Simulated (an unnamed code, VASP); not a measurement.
# Cross-check of CsBr between VASP and the unnamed code

Wanted: the spread between two codes on one cell, functional and k mesh. The cell is taken from a series of runs on this material, whose earlier steps may have relaxed, scaled, displaced or heated it; both programs get it as it stands.

Main program and level: unnamed code; plane waves, with VASP 6.6.1 beside it; r2SCANh with an exact-exchange share of 0.1.

## (1) Starting point

Symmetry: Pm-3m, No. 221, cubic system. The conventional cell has a = 4.286 Å, b = 4.286 Å, c = 4.286 Å, α = 90.00°, β = 90.00°, γ = 90.00°. Cs has 8 Br at 3.71 Å nearest. Nearest to Br lie 8 Cs at 3.71 Å. Farther neighbours and most contacts between anions are not listed.

Structure file:

```xyz
2
Lattice="4.2860 0.0000 0.0000 0.0000 4.2860 0.0000 0.0000 0.0000 4.2860" Properties=species:S:1:pos:R:3 pbc="T T T"
Cs    0.0000    0.0000    0.0000
Br    2.1430    2.1430    2.1430
```

## (2) VASP: single point, r2SCANh with an exact-exchange share of 0.1

With cell and atoms fixed, the geometry can't cause a difference; cores, projectors, grids and the points listed under the comparison can.

Lines of VASP's logs that name or quote its potential files are left out.

The run reads the wave functions of an earlier VASP run, which isn't shown here.

INCAR

```
SYSTEM = CsBr
PREC = Accurate
ENCUT = 400
EDIFF = 1E-06
NELM = 100
ISMEAR = 0
SIGMA = 0.02
LREAL = .FALSE.
ALGO = Normal
LHFCALC = .TRUE.
AEXX = 0.1
METAGGA = R2SCAN
LASPH = .TRUE.
NBANDS = 14
PRECFOCK = Fast
LORBIT = 11
LWAVE = .FALSE.
LCHARG = .FALSE.
KPAR = 8
ISIF = 2
```

POSCAR

```
CsBr
1.0
    4.2860000000      0.0000000000      0.0000000000
    0.0000000000      4.2860000000      0.0000000000
    0.0000000000      0.0000000000      4.2860000000
Cs Br
1 1
Direct
    0.0000000000      0.0000000000      0.0000000000
    0.5000000000      0.5000000000      0.5000000000
```

KPOINTS

```
Automatic mesh
0
Gamma
4 4 4
0 0 0
```

Potentials, in the order of the species: Cs_sv and Br (PBE family, release 64).

Command:

```
> mpirun -np 8 vasp_std
```

Numbers of over 12 decimals in the logs are rounded to 6 here.

Log:

```text
[banner, memory and clock lines left out]
running    8 mpi-ranks, on    1 nodes
 distrk:  each k-point on    1 cores,    8 groups
 distr:  one band on    1 cores,    1 groups

 POSCAR found type information on POSCAR CsBr
 POSCAR found :  2 types and       2 ions
|                                                                             |
|           W    W    AA    RRRRR   N    N  II  N    N   GGGG   !!!           |
|           W    W   A  A   R    R  NN   N  II  NN   N  G    G  !!!           |
|           W    W  A    A  R    R  N N  N  II  N N  N  G       !!!           |
|           W WW W  AAAAAA  RRRRR   N  N N  II  N  N N  G  GGG   !            |
|           WW  WW  A    A  R   R   N   NN  II  N   NN  G    G                |
|           W    W  A    A  R    R  N    N  II  N    N   GGGG   !!!           |
|                                                                             |
|     For optimal performance we recommend to set                             |
|       NCORE = 2 up to number-of-cores-per-socket                            |
|     NCORE specifies how many cores store one orbital (NPAR=cpu/NCORE).      |
|     This setting can greatly improve the performance of VASP for DFT.       |
|     The default, NCORE=1 might be grossly inefficient on modern             |
|     multi-core architectures or massively parallel machines. Do your        |
|     Unfortunately you need to use the default for GW and RPA                |
|     calculations (for HF NCORE is supported but not extensively tested      |
|     yet).                                                                   |
|                                                                             |

|                                                                             |
|               ----> ADVICE to this user running VASP <----                  |
|                                                                             |
|     You enforced a specific xc type in the INCAR file but a different       |
|     [... a line on the potential file left out ...]
|     I HOPE YOU KNOW WHAT YOU ARE DOING!                                     |
|                                                                             |

 LDA part: xc-table for (None), standard interpolation
 found WAVECAR, reading the header
 POSCAR, INCAR and KPOINTS ok, starting setup
 FFT: planning ... GRIDC
 FFT: planning ... GRID_SOFT
 FFT: planning ... GRID
 reading WAVECAR
 the WAVECAR file was read successfully
 initial charge from wavefunction
 entering main loop
       N       E                     dE             d eps       ncg     rms          rms(c)
DAV:   1    -0.393651955694E+02   -0.39365E+02   -0.36598E-01   280   0.551E+00    0.576E-01
DAV:   2    -0.393643024644E+02    0.89310E-03   -0.83559E-03   316   0.688E-01    0.364E-01
DAV:   3    -0.393630360359E+02    0.12664E-02   -0.13403E-03   316   0.237E-01    0.215E-01
DAV:   4    -0.393627977019E+02    0.23833E-03   -0.39271E-04   340   0.123E-01    0.130E-01
DAV:   5    -0.393627554706E+02    0.42231E-04   -0.68896E-05   340   0.548E-02    0.772E-02
DAV:   6    -0.393627500541E+02    0.54165E-05   -0.17719E-05   352   0.295E-02    0.453E-02
DAV:   7    -0.393627514730E+02   -0.14189E-05   -0.53928E-06   340   0.176E-02    0.264E-02
DAV:   8    -0.393627534215E+02   -0.19484E-05   -0.17094E-06   274   0.109E-02    0.156E-02
DAV:   9    -0.393627548405E+02   -0.14190E-05   -0.10185E-06   212   0.850E-03    0.903E-03
DAV:  10    -0.393627557699E+02   -0.92947E-06   -0.30642E-07   158   0.504E-03
   1 F= -.39362756E+02 E0= -.39362756E+02  d E =-.614668E-31
```

From OUTCAR (step 2):

```text
ion  position               nearest neighbor table
   1  0.000  0.000  0.000-
   2  0.500  0.500  0.500-

  LATTYP: Found a simple cubic cell.
 ALAT       =     4.2860000000

 Subroutine GETGRP returns: Found 48 space group operations
 (whereof 48 operations were pure point group operations)

The static configuration has the point symmetry O_h .

 Found     10 irreducible k-points:

   k-points           NKPTS =     10   k-points in BZ     NKDIM =     64   number of bands    NBANDS=     14

   dimension x,y,z NGX =    28 NGY =   28 NGZ =   28
   dimension x,y,z NGXF=    56 NGYF=   56 NGZF=   56

   ENCUT  =  400.0 eV  29.40 Ry    5.42 a.u.   6.99  6.99  6.99*2*pi/ulx,y,z

   NELECT =      16.0000    total number of electrons

 k-points in reciprocal lattice and weights: Automatic mesh
   0.00000000  0.00000000  0.00000000       0.016
   0.25000000  0.00000000  0.00000000       0.094
   0.50000000  0.00000000  0.00000000       0.047
   0.25000000  0.25000000  0.00000000       0.188
   0.50000000  0.25000000  0.00000000       0.188
   0.50000000  0.50000000  0.00000000       0.047
   0.25000000  0.25000000  0.25000000       0.125
   0.50000000  0.25000000  0.25000000       0.188
   0.50000000  0.50000000  0.25000000       0.094
   0.50000000  0.50000000  0.50000000       0.016

  exchange ACFDT corr.  =         0.00000000  see jH, gK, PRB 81, 115126

 average (electrostatic) potential at core
       1 -52.5270       2 -66.1323

 E-fermi :  -0.9377

 k-point     1 :       0.0000    0.0000    0.0000
  band No.  band energies     occupation
    ...
      4      -7.7231      2.00000
      5      -7.7231      2.00000
      6      -1.0981      2.00000
      7      -1.0981      2.00000
      8      -1.0981      2.00000
      9       4.8086      0.00000
     10       4.9718      0.00000
     11       4.9718      0.00000
     12       9.5007      0.00000
     13       9.5007      0.00000
    ...

 k-point     2 :       0.2500    0.0000    0.0000
  band No.  band energies     occupation
    ...
      4      -7.6670      2.00000
      5      -7.6670      2.00000
      6      -1.8525      2.00000
      7      -1.2038      2.00000
      8      -1.2038      2.00000
      9       5.3806      0.00000
     10       6.1247      0.00000
     11       6.2996      0.00000
     12       9.2490      0.00000
     13       9.2490      0.00000
    ...

 k-point     3 :       0.5000    0.0000    0.0000
  band No.  band energies     occupation
    ...
      4      -7.6089      2.00000
      5      -7.6089      2.00000
      6      -2.4484      2.00000
      7      -1.3140      2.00000
      8      -1.3140      2.00000
      9       6.0425      0.00000
     10       7.5768      0.00000
     11       8.0764      0.00000
     12       8.5117      0.00000
     13       9.2522      0.00000
    ...

  Total        0.1666717      0.1666717      0.1666717      0.0000000      0.0000000     -0.0000000
  in kB        3.3916881      3.3916881      3.3916881      0.0000000      0.0000000     -0.0000000
  external PRESSURE =       3.3916881 kB  Pullay stress =       0.0000000 kB

  energy-cutoff  :      400.00
  volume of cell :       78.73
      direct lattice vectors                 reciprocal lattice vectors
     4.286000000  0.000000000  0.000000000     0.233317779  0.000000000  0.000000000
     0.000000000  4.286000000  0.000000000     0.000000000  0.233317779  0.000000000
     0.000000000  0.000000000  4.286000000     0.000000000  0.000000000  0.233317779

 POSITION                                       TOTAL-FORCE (eV/Angst)
 -----------------------------------------------------------------------------------
      0.00000      0.00000      0.00000         0.000000      0.000000      0.000000
      2.14300      2.14300      2.14300         0.000000      0.000000      0.000000
 -----------------------------------------------------------------------------------
    total drift:                                0.000000      0.000000      0.000000

  FREE ENERGIE OF THE ION-ELECTRON SYSTEM (eV)
  ---------------------------------------------------
  free  energy   TOTEN  =       -39.3627557699 eV

  energy  without entropy=      -39.3627557699  energy(sigma->0) =      -39.36275577

 total charge
# of ion       s       p       d       tot
------------------------------------------
    1        1.944   4.727   0.027   6.698
    2        1.594   3.334   0.002   4.929
--------------------------------------------------
tot          3.538   8.061   0.028  11.627

[... 3 further parts left out ...]
```

The k-mesh is coarse for unscreened exact exchange, which converges slowly with it.

## (3) the unnamed code: single point, r2SCANh with an exact-exchange share of 0.1

The unnamed code runs on its default PAW (the set named soft_2) files.

The same cell, functional, mesh and smearing now go to the unnamed code, which takes its cutoff from its data sets.

input.yaml

```yaml
crystal:
  lattice:
    - [4.286, 0.0, 0.0]
    - [0.0, 4.286, 0.0]
    - [0.0, 0.0, 4.286]
  atoms:
    - { symbol: Cs, position: [0.0, 0.0, 0.0] }
    - { symbol: Br, position: [0.5, 0.5, 0.5] }
kpoints:
  mp_grid: { grid: [4, 4, 4] }
  band_path:
    path: [[0.0, 0.0, 0.0], [0.0, 0.5, 0.0], [0.5, 0.5, 0.0], [0.5, 0.5, 0.5]]
    npoints: 1
hamiltonian:
  xc: r2scanh
scf:
  occupations: { method: gaussian, width: 0.02 }
  n_extra_bands: 5
output:
  eigenvalues: true
  populations: true
```

Command:

```
> dft run input.yaml --threads 8 --pin off --max-ram 16384MiB --backend cpu --events-out ev --progress --plain --runs-dir out
```

Log:

```text
scf.n_extra_bands = 5 over 8 filled bands (N_el = 16.0): the run solves 13 bands
Engine: dft, aarch64-unknown-linux-gnu
Pseudopotentials: kind: paw
Pseudopotential: Cs, paw, valence charge 9, recommended cutoff 500 eV (meta_gga), Cs.paw
Pseudopotential: Br, paw, valence charge 7, recommended cutoff 500 eV (meta_gga), Br.paw
Functional definition: r2SCANh
  parameter a = 0.1
  parameter k0 = 0.174
  parameter k1 = 0.065
  parameter a1 = 4.9479
  exchange = (1 - a)*r2scan_x(k0 = k0, k1 = k1, a1 = a1) + a*exact_x
  correlation = r2scan_c
Crystal: 2 atoms, lattice volume = 78.733 Å³
Basis set: ecut = 500 eV, 2007 PW (Γ), exchange–correlation on 128×128×128 points (64 copies of the dense FFT grid, shifted against one another)
Bands: 13, of which v1, the nominal top of the filled ones, is band 8 counted from 1 (7 counted from 0)
Symmetry: 48 space group operations
Space group: Pm-3m (ITA 221), of the structure as read, at distance tolerance 4.3e-5 Å
k-points: 10 of 64
Non-local potential: Cs, projectors of the file, l = 0: 3, l = 1: 2, l = 2: 2, l = 3: 2
Non-local potential: Br, projectors of the file, l = 0: 2, l = 1: 2, l = 2: 2
PAW form: soft (Blöchl's): semilocal exchange-correlation on the pseudo side does not see the compensation charge
PAW frozen core: Cs, regenerated for the run's functional, and the local potential with it (the file was generated under x = pbe(κ = 0.804, μ = 0.219515), c = pbe(β = 0.066725))
PAW frozen core: Br, regenerated for the run's functional, and the local potential with it (the file was generated under x = pbe(κ = 0.804, μ = 0.219515), c = pbe(β = 0.066725))
PAW one-centre angular grid: Cs, 302 points (default); XC on 160 Gauss nodes
PAW one-centre angular grid: Br, 302 points (default); XC on 160 Gauss nodes
Initial density: superposition of atomic densities (neutral atoms: chi_scale 0, normalization atom), corrected by the library's trained network
Initial wavefunctions: pseudopotential atomic-orbital guess
Functional: x = r2scan, c = r2scan; τ floored in thin density (d = 2e-4 eV/Å³), warm-up for x = 0.9 r2scan + 0.1 exact, c = r2scan; τ floored in thin density (d = 2e-4 eV/Å³)
SCF iter   1: F=—  HF=-8482.816619 eV  |F-HF|=—  |Δ(HF+E_count)|=         —  Δρ=2.59e-3  dr2=8.53e-3  dr2_τ=2.52e-3  ethr=1.77e-3  ⟨swp⟩=12.6  Hψ=785  notcnv=0
preconditioner: auto → none  [insulator: Δε(μ)=5.386 eV  Ē_g=12.924 eV  σ=0.020 eV  W_gap=1.00  n_scr=18 (ndim 8)  ℏωp=15.7 eV  f_vac=0.000  D(μ)=0.00/eV (n_scr^D=0)]
iter 2 solved again at ethr=3.46e-6 eV; its pass at ethr=5.33e-5 eV (dr2=5.53e-4 eV) is discarded
SCF iter   2: F=-8482.831444 eV  HF=-8482.831558 eV  |F-HF|=1.14e-4  |Δ(HF+E_count)|=   1.49e-2  Δρ=1.04e-3  dr2=5.61e-4  dr2_τ=1.56e-4  ethr=3.46e-6  ⟨swp⟩=4.2  Hψ=762  notcnv=0  defer=3
SCF 1 stopped early in 2 iterations: F = -8482.831444 eV  dr2 = 5.61e-4
  greatest PAW one-centre occupation: 0.913 electrons in one spin orbital (limit 2), on the Cs atom at site 0 (counted from 0), in its partial waves of l = 0
Initial density: handed on by an earlier stage of this run
Initial wavefunctions: those handed on with the density
Functional: x = 0.9 r2scan + 0.1 exact, c = r2scan; τ floored in thin density (d = 2e-4 eV/Å³)
Frozen-core exchange: fock
SCF iter   1: F=—  HF=-8482.746120 eV  |F-HF|=—  |Δ(HF+E_count)|=         —  Δρ=1.38e-3  dr2=1.13e-3  dr2_τ=7.46e-4  ethr=3.51e-5  ⟨swp⟩=6.1  Hψ=466  notcnv=0
preconditioner: auto → none  [insulator: Δε(μ)=5.924 eV  Ē_g=13.689 eV  σ=0.020 eV  W_gap=1.00  n_scr=18 (ndim 8)  ℏωp=15.7 eV  f_vac=0.000  D(μ)=0.00/eV (n_scr^D=0)]
SCF iter   2: F=—  HF=-8482.745891 eV  |F-HF|=—  |Δ(HF+E_count)|=   2.29e-4  Δρ=6.79e-4  dr2=3.08e-4  dr2_τ=1.07e-5  ethr=6.44e-6  ⟨swp⟩=3.2  Hψ=297  notcnv=0  defer=1
SCF iter   3: F=—  HF=-8482.745888 eV  |F-HF|=—  |Δ(HF+E_count)|=   2.95e-6  Δρ=7.86e-5  dr2=8.83e-6  dr2_τ=6.55e-7  ethr=1.28e-6  ⟨swp⟩=2.8  Hψ=235  notcnv=0
SCF iter   4: F=—  HF=-8482.745961 eV  |F-HF|=—  |Δ(HF+E_count)|=   7.29e-5  Δρ=2.94e-5  dr2=9.22e-7  dr2_τ=9.00e-8  ethr=3.32e-8  ⟨swp⟩=4.2  Hψ=335  notcnv=0  defer=1
SCF iter   5: F=-8482.745961 eV  HF=-8482.745961 eV  |F-HF|=2.69e-8  |Δ(HF+E_count)|=   1.72e-7  Δρ=8.14e-6  dr2=7.87e-8  dr2_τ=1.05e-8  ethr=5.61e-9  ⟨swp⟩=3.3  Hψ=317  notcnv=0  defer=3
SCF 2 converged in 5 iterations: F = -8482.745961 eV  dr2 = 7.87e-8
  greatest PAW one-centre occupation: 0.915 electrons in one spin orbital (limit 2), on the Cs atom at site 0 (counted from 0), in its partial waves of l = 0
hybrid outer 1: dexx = +8.911e-5 eV, tail = 4.34e-7 eV
Frozen-core exchange: fock
SCF iter   1: F=—  HF=-8482.745981 eV  |F-HF|=—  |Δ(HF+E_count)|=         —  Δρ=9.17e-6  dr2=6.96e-8  dr2_τ=4.76e-8  ethr=1.36e-8  ⟨swp⟩=8.0  Hψ=465  notcnv=0
preconditioner: auto → none  [insulator: Δε(μ)=5.916 eV  Ē_g=13.689 eV  σ=0.020 eV  W_gap=1.00  n_scr=18 (ndim 8)  ℏωp=15.7 eV  f_vac=0.000  D(μ)=0.00/eV (n_scr^D=0)]
iter 2 solved again at ethr=1.64e-11 eV; its pass at ethr=4.35e-10 eV (dr2=2.63e-9 eV) is discarded
SCF iter   2: F=-8482.745981 eV  HF=-8482.745981 eV  |F-HF|=6.33e-10  |Δ(HF+E_count)|=   1.69e-8  Δρ=2.08e-6  dr2=2.75e-9  dr2_τ=1.98e-10  ethr=1.64e-11  ⟨swp⟩=3.5  Hψ=500  notcnv=0
SCF 3 converged in 2 iterations: F = -8482.745981 eV  dr2 = 2.75e-9
hybrid outer 2: dexx = +3.260e-9 eV, tail = 6.06e-9 eV, Δε = 3.38e-4 eV (about 3.96e-5 eV left of the loop's levels)
NSCF: frozen V_eff on 4 k-points
hybrid SCF converged: 2 outer / 7 inner (+2 warm-up), last move |dexx| = 3.26e-9 eV, tail = 6.06e-9 eV
Stability not checked: this state was not tested for a lower state beside it, because the functional holds exact exchange (a hybrid, or Hartree-Fock), whose exchange loop this test does not read (fock_operator; see scf.lower_state_search)
Free energy (F): -8482.745981 eV
Frozen-core exchange: fock
Harris-Foulkes:  -8482.745981 eV  (|F-HF|=6.33e-10)
Internal energy: -8482.745981 eV  (E = F + TS)
E sigma→0 (E₀):  -8482.745981 eV
Fermi energy:    5.265573 eV
--- Per-component energies (eV) ---
  E_band       = -74.867120
  E_kinetic    = 277.387502
  E_local      = -413.247211  (includes V_loc(G=0)·N_el)
  E_nonlocal   = 99.225037
  E_hartree    = 121.679046
  E_xc         = -376.862196
  E_vxc        = -230.040852  (∫ρ·V_xc dr)
  E_exx        = -14.443564  (= α·E_x^exact, valence–valence)
  E_paw        = -7386.857880  (= ΣΔE_a)
  E_vpaw       = -33.328149  (= ΣTr[D̂ρ^β])
  E_aug_tail   = -0.000000  (compensation charges beyond the density's cutoff)
  E_vtau       = 10.664685  (kinetic-family band-sum trace: ∫τ·v_τ [+ j·A + Jᵃ·Aᵃ] dr)
  E_ewald      = -789.347517
  E_core_change = -0.279198  (= ΣΔE_core)
  E_smearing   = -0.000000  (= −TS)
  E_closure    = -0.000000  (closes the sum)
  Σ components = -8482.745981   (vs F -8482.745981, Δ=0.00e0)
--- Band table (eV; the first three rows and the last of 10) ---
  k-point 0: bands = [... 4 lower, -4.3128, 2.3076, 2.3076, 2.3076, 8.2235, 8.3749, 8.3749, 12.9130, ... 1 higher]
  k-point 1: bands = [... 4 lower, -4.2565, 1.5538, 2.2034, 2.2034, 8.7797, 9.5390, 9.6935, 12.6368, ... 1 higher]
  k-point 2: bands = [... 4 lower, -4.1982, 0.9577, 2.0947, 2.0947, 9.4466, 10.9889, 11.4859, 11.7379, ... 1 higher]
  k-point 9: bands = [... 4 lower, -4.7300, 1.0879, 1.0879, 1.0879, 12.0698, 12.0698, 12.0698, 12.8615, ... 1 higher]
--- Löwdin populations: 2 sites ---
  site symbol       q [e]
     0     Cs      8.2382
     1     Br      7.6943
  spilling = 0.004219 (of n_electrons = 16.000000)
```

It took 9.1 s on 8 threads of Arm Neoverse V1, shared host; peak memory 1.5 GiB.

## (4) Side by side

Known differences besides the potentials themselves: exact exchange at q = 0 is treated differently, which shows on coarse meshes; VASP keeps PBE cores, the unnamed code makes them for the functional; the cutoff is 500 eV in the unnamed code and 400 eV in VASP; VASP takes a coarser grid for exact exchange (PRECFOCK = Fast). Total energies have different zeros and are not compared.

The two programs side by side:

```tsv
quantity	unnamed code	VASP	difference
gap on the k mesh (eV)	5.916	5.907	+0.009
```

A gap on the mesh is an upper bound, since the band edges may lie between its points.

## (5) What came out

```yaml
difference_in_gap_on_the_k_mesh_single_point_r2scanh_with_an_exact_exchange_share_of_0p1: 0.0091 eV
```

**Reading.** The difference in gap on the k mesh is 0.0091 eV (single point, r2SCANh with an exact-exchange share of 0.1), within the 0.08 eV picked in this series as the mark of a large difference. How closely two codes agree says nothing of how well the functional describes the real material.

[Lines on the potential files, build, host, timing and source positions are cut from VASP's logs without a mark.]

[Logs are printed without paths, hosts, clocks, repeated set-up lines and the standing remarks that a program may print on its own settings, such as how far it seeks lower states.]

[Hosts, paths, dates, database ids (printed as entryN), source tags and the programs' standing remarks are cut or masked in the printed files.]

[VASP runs that did not converge can be left out without a line of their own.]
